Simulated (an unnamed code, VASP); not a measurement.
# Cross-check of B6P (R-3m) between VASP and the unnamed code, part 2 of 2

One calculation is typed for both programs; each brings its own data sets. How far apart do they land? The cell is taken from a series of runs on this material, whose earlier steps may have relaxed, scaled, displaced or heated it; both programs get it as it stands.

VASP 6.6.1 and the unnamed code.

So far: The starting structure; VASP: relaxation of cell and atoms, r2SCAN.

## 3. The unnamed code: relaxation of cell and atoms, r2SCAN

Level of this step: the unnamed code beside VASP: Kohn-Sham DFT, plane waves, r2SCAN (unnamed code).

The unnamed code runs on its default PAW (the set named soft_2) files.

The same cell, functional, mesh and smearing now go to the unnamed code.

Input file input.yaml:

```yaml
crystal:
  lattice:
    - [2.9896833, 1.7260945, 3.9425516]
    - [-2.9896833, 1.7260945, 3.9425516]
    - [0.0, -3.452189, 3.9425516]
  atoms:
    - { symbol: B, position: [0.1840465, 0.7173267, 0.1840465] }
    - { symbol: B, position: [0.1840465, 0.1840465, 0.7173267] }
    - { symbol: B, position: [0.7173267, 0.1840465, 0.1840465] }
    - { symbol: B, position: [0.2826733, 0.8159535, 0.8159535] }
    - { symbol: B, position: [0.8159535, 0.2826733, 0.8159535] }
    - { symbol: B, position: [0.8159535, 0.8159535, 0.2826733] }
    - { symbol: B, position: [0.01281765, 0.32655965, 0.01281765] }
    - { symbol: B, position: [0.01281765, 0.01281765, 0.32655965] }
    - { symbol: B, position: [0.32655965, 0.01281765, 0.01281765] }
    - { symbol: B, position: [0.67344035, 0.98718235, 0.98718235] }
    - { symbol: B, position: [0.98718235, 0.67344035, 0.98718235] }
    - { symbol: B, position: [0.98718235, 0.98718235, 0.67344035] }
    - { symbol: P, position: [0.40525432, 0.40525432, 0.40525432] }
    - { symbol: P, position: [0.59474568, 0.59474568, 0.59474568] }
basis:
  ecutwfc: 500
  xc_grid: 2
hamiltonian:
  xc: r2scan
kpoints:
  mp_grid: { grid: [6, 6, 6] }
scf:
  occupations: { method: fermi_dirac, width: 0.01 }
  max_iter: 150
output:
  forces: true
  stress: true
relax:
  f_tol: 0.01
  max_steps: 60
  cell: {}
checkpoint:
  write: "../r2scan.run"
  compress: false
  write_wavefunctions: false
  write_every: 100000
```

The run is started by

```bash
> dft run input.yaml --threads 1 --pin off --max-ram 2355MiB --backend cpu --events-out ev --progress --plain --runs-dir out
```

Numbers of over 12 decimals in the logs are rounded to 6 here.

What it wrote:

```text
Engine: dft, aarch64-unknown-linux-gnu
Pseudopotentials: kind: paw
Pseudopotential: B, paw, valence charge 3, recommended cutoff 500 eV (meta_gga), B.paw
Pseudopotential: P, paw, valence charge 5, recommended cutoff 500 eV (meta_gga), P.paw
Functional definition: r2SCAN
  parameter k0 = 0.174
  parameter k1 = 0.065
  parameter a1 = 4.9479
  exchange = r2scan_x(k0 = k0, k1 = k1, a1 = a1)
  correlation = r2scan_c
Crystal: 14 atoms, lattice volume = 122.073 Å³
Basis set: ecut = 500 eV, 3093 PW (Γ), exchange–correlation on 80×80×80 points (8 copies of the dense FFT grid, shifted against one another)
Bands: 37, of which v1, the nominal top of the filled ones, is band 23 counted from 1 (22 counted from 0)
Symmetry: 12 space group operations
Space group: R-3m (ITA 166), of the structure as read, at distance tolerance 5.0e-5 Å
k-points: 32 of 216
Non-local potential: B, projectors of the file, l = 0: 2, l = 1: 2, l = 2: 1
Non-local potential: P, projectors of the file, l = 0: 2, l = 1: 2, l = 2: 2
PAW form: soft (Blöchl's): semilocal exchange-correlation on the pseudo side does not see the compensation charge
PAW frozen core: B, regenerated for the run's functional (the file was generated under x = pbe(κ = 0.804, μ = 0.219515), c = pbe(β = 0.066725))
PAW frozen core: P, regenerated for the run's functional (the file was generated under x = pbe(κ = 0.804, μ = 0.219515), c = pbe(β = 0.066725))
PAW one-centre angular grid: B, 302 points (default); XC on 160 Gauss nodes
PAW one-centre angular grid: P, 302 points (default); XC on 160 Gauss nodes
Initial density: superposition of atomic densities (neutral atoms: chi_scale 0, normalization atom), corrected by the library's trained network
Initial wavefunctions: pseudopotential atomic-orbital guess
Functional: x = r2scan, c = r2scan; τ floored in thin density (d = 2e-4 eV/Å³)
SCF iter   1: F=—  HF=-3401.245428 eV  |F-HF|=—  |Δ(HF+E_count)|=         —  Δρ=7.13e-3  dr2=1.16e-1  dr2_τ=1.73e0  ethr=1.77e-3  ⟨swp⟩=6.3  Hψ=6107  notcnv=0  defer=58
preconditioner: auto → Resta (q_TF=auto, 2.319 Å⁻¹)  ε∞=4.2  [insulator: Δε(μ)=2.802 eV  Ē_g=12.718 eV  σ=0.010 eV  W_gap=1.00  n_scr=20 (ndim 8)  ℏωp=22.8 eV  f_vac=0.000  D(μ)=0.00/eV (n_scr^D=0)  ε∞_Penn≈4.2]
SCF iter   2: F=—  HF=-3401.543274 eV  |F-HF|=—  |Δ(HF+E_count)|=   2.98e-1  Δρ=4.65e-3  dr2=2.89e-2  dr2_τ=3.26e-4  ethr=2.52e-4  ⟨swp⟩=2.9  Hψ=2515  notcnv=0  defer=218
SCF iter   3: F=—  HF=-3401.539114 eV  |F-HF|=—  |Δ(HF+E_count)|=   4.16e-3  Δρ=5.91e-4  dr2=3.16e-4  dr2_τ=9.35e-5  ethr=6.28e-5  ⟨swp⟩=3.1  Hψ=1912  notcnv=0  defer=58
automatic band count: iteration 3 solves 32 bands in place of 37: the levels show a gap, and the empty bands left out lie too high to hold charge; the band table lists the bands solved (type scf.n_extra_bands for more)
SCF iter   4: F=—  HF=-3401.539259 eV  |F-HF|=—  |Δ(HF+E_count)|=   1.45e-4  Δρ=1.93e-4  dr2=3.24e-5  dr2_τ=8.06e-7  ethr=6.87e-7  ⟨swp⟩=2.1  Hψ=1636  notcnv=0  defer=58
SCF iter   5: F=—  HF=-3401.539276 eV  |F-HF|=—  |Δ(HF+E_count)|=   1.69e-5  Δρ=2.51e-5  dr2=6.49e-7  dr2_τ=3.53e-8  ethr=7.04e-8  ⟨swp⟩=2.8  Hψ=1837  notcnv=0  defer=58
SCF iter   6: F=-3401.539277 eV  HF=-3401.539277 eV  |F-HF|=9.46e-9  |Δ(HF+E_count)|=   7.34e-7  Δρ=3.63e-6  dr2=1.08e-8  dr2_τ=1.63e-9  ethr=2.17e-10  ⟨swp⟩=5.0  Hψ=3859  notcnv=0
SCF 1 converged in 6 iterations: F = -3401.539277 eV  dr2 = 1.08e-8
  greatest PAW one-centre occupation: 0.777 electrons in one spin orbital (limit 2), on the P atom at site 13 (counted from 0), in its partial waves of l = 0
relax step   1: F+E_penalty+E_count = -3401.53927666 eV  Δ(F+E_penalty+E_count) = +0.000e0 eV  max|allowed force component| = 4.193e-2 eV/Å  Δτ_max = 0.0000 Å  P = +0.005 GPa  Ω = 122.073 Å³  (6 SCF iters, dr2 threshold 1.00e-7 eV, accepted)
[...]
relax step   2: F+E_penalty+E_count = -3401.53944591 eV  Δ(F+E_penalty+E_count) = -1.693e-4 eV  max|allowed force component| = 1.684e-2 eV/Å  Δτ_max = 0.0007 Å  P = -0.014 GPa  Ω = 122.102 Å³  energy of the carried Pulay correction = -3.414e-6 eV  (4 SCF iters, dr2 threshold 1.10e-7 eV, accepted)
[...]
relax step   3: F+E_penalty+E_count = -3401.53948322 eV  Δ(F+E_penalty+E_count) = -3.731e-5 eV  max|allowed force component| = 5.061e-3 eV/Å  Δτ_max = 0.0008 Å  P = -0.007 GPa  Ω = 122.106 Å³  energy of the carried Pulay correction = -3.885e-6 eV  (4 SCF iters, dr2 threshold 1.77e-8 eV, accepted)
[...]
relax step   4: F+E_penalty+E_count = -3401.53948717 eV  Δ(F+E_penalty+E_count) = -3.948e-6 eV  max|allowed force component| = 5.039e-3 eV/Å  Δτ_max = 0.0000 Å  P = -0.007 GPa  Ω = 122.106 Å³  stress off target by 1.31e-2 GPa  SCF on the basis re-selected at this cell (its energy is not comparable with the rows above)  (4 SCF iters)
basis re-selected at this cell: Δ(F+E_penalty+E_count) = -3.948e-6 eV, ΔP = -0.000 GPa vs the last step (what re-selecting the basis moved, of the pressure what is left beyond the Pulay correction that the steps carried, after the strain that the cell walked since its last selection, with what the two solves' SCF thresholds leave and, on support functions, any second-order correction that the steps lacked; it is no m [...]
SCF converged after 4 iterations
Free energy (F): -3401.539487 eV
Harris-Foulkes:  -3401.539487 eV  (|F-HF|=2.73e-12)
Internal energy: -3401.539487 eV  (E = F + TS)
E sigma→0 (E₀):  -3401.539487 eV
Fermi energy:    8.977256 eV
--- Per-component energies (eV) ---
  E_band       = 83.047970
  E_kinetic    = 741.724932
  E_local      = -534.039801  (includes V_loc(G=0)·N_el)
  E_nonlocal   = 199.569951
  E_hartree    = 164.334674
  E_xc         = -499.213911
  E_vxc        = -633.016160  (∫ρ·V_xc dr)
  E_paw        = -2112.507189  (= ΣΔE_a)
  E_vpaw       = -49.424848  (= ΣTr[D̂ρ^β])
  E_aug_tail   = -0.000017  (compensation charges beyond the density's cutoff)
  E_vtau       = 29.564542  (kinetic-family band-sum trace: ∫τ·v_τ [+ j·A + Jᵃ·Aᵃ] dr)
  E_ewald      = -1361.005136
  E_core_change = -0.402989  (= ΣΔE_core)
  E_smearing   = -0.000000  (= −TS)
  E_closure    = -0.000000  (closes the sum)
  Σ components = -3401.539487   (vs F -3401.539487, Δ=0.00e0)
--- Forces (eV/Å), atoms counted from 1 ---
  atom   1  B     -0.00048723     0.00028130    -0.00154380
  atom   2  B     -0.00000000    -0.00056260    -0.00154380
  atom   3  B      0.00048723     0.00028130    -0.00154380
  atom   4  B     -0.00048723    -0.00028130     0.00154380
  atom   5  B      0.00048723    -0.00028130     0.00154380
  atom   6  B      0.00000000     0.00056260     0.00154380
  atom   7  B     -0.00074181     0.00042829    -0.00097578
  atom   8  B     -0.00000000    -0.00085657    -0.00097578
  atom   9  B      0.00074181     0.00042829    -0.00097578
  atom  10  B     -0.00074181    -0.00042829     0.00097578
  atom  11  B      0.00074181    -0.00042829     0.00097578
  atom  12  B      0.00000000     0.00085657     0.00097578
  atom  13  P      0.00000000    -0.00000000     0.00503914
  atom  14  P     -0.00000000     0.00000000    -0.00503914
  max |Σ_I F_I| component: 1.51e-17 eV/Å
--- Stress (GPa, compression-positive) ---
       -0.013075       0.000000       0.000000
       -0.000000      -0.013075      -0.000000
        0.000000      -0.000000       0.003804
  P = ⅓ Tr σ = -0.0074 GPa (-0.074 kbar)
--- Relaxed structure (3 steps of the walk, 3 accepted, 1 SCFs on fresh bases) ---
  F+E_penalty+E_count = -3401.53948717 eV   max|allowed force component| = 5.039e-3 eV/Å   (the final SCF, on the basis selected at the relaxed cell)
  cell:  # Å, volume = 122.1065 Å³
    - [2.989980, 1.726266, 3.942861]
    - [-2.989980, 1.726266, 3.942861]
    - [0, -3.452532, 3.942861]
  atoms:
    - { symbol: B, position: [0.183899, 0.717523, 0.183899] }
    - { symbol: B, position: [0.183899, 0.183899, 0.717523] }
    - { symbol: B, position: [0.717523, 0.183899, 0.183899] }
    - { symbol: B, position: [0.282477, 0.816101, 0.816101] }
    - { symbol: B, position: [0.816101, 0.282477, 0.816101] }
    - { symbol: B, position: [0.816101, 0.816101, 0.282477] }
    - { symbol: B, position: [0.012788, 0.326557, 0.012788] }
    - { symbol: B, position: [0.012788, 0.012788, 0.326557] }
    - { symbol: B, position: [0.326557, 0.012788, 0.012788] }
    - { symbol: B, position: [0.673443, 0.987212, 0.987212] }
    - { symbol: B, position: [0.987212, 0.673443, 0.987212] }
    - { symbol: B, position: [0.987212, 0.987212, 0.673443] }
    - { symbol: P, position: [0.405128, 0.405128, 0.405128] }
    - { symbol: P, position: [0.594872, 0.594872, 0.594872] }
```

Run time: 52 s. Hardware: 1 thread of Arm Neoverse V1, shared host.

## 4. Side by side

Known differences besides the potentials themselves: VASP keeps PBE cores, the unnamed code makes them for the functional; the cutoff is 500 eV in the unnamed code and 550 eV in VASP; the unnamed code adds a Pulay correction to the stress that steers its cell, VASP none. Total energies have different zeros and are not compared.

Compared:

| quantity | unnamed code | VASP | difference |
| --- | --- | --- | --- |
| volume (Å³) | 122.11 | 121.99 | +0.10 % |
| edge a after relaxation, in the typed setting (Å) | 5.241 | 5.239 | +0.03 % |

## 5. Results

| Quantity | Value |
| --- | --- |
| difference in volume (relaxation of cell and atoms, r2SCAN) | 0.096 % |

What this shows: The difference in volume is 0.096 % (relaxation of cell and atoms, r2SCAN), within the 1.2 % picked in this series as the mark of a large difference, as far as the stopping tolerances let one tell. Such differences can come from data sets, numerical settings and the points named under the comparisons, not from the functional's error against experiment.

[Lines on the potential files, build, host, timing and source positions are cut from VASP's logs without a mark.]

[Logs are printed without paths, hosts, clocks, repeated set-up lines and the standing remarks that a program may print on its own settings, such as how far it seeks lower states.]

[Hosts, paths, dates, database ids (printed as entryN), source tags and the programs' standing remarks are cut or masked in the printed files.]

[VASP runs that did not converge can be left out without a line of their own.]
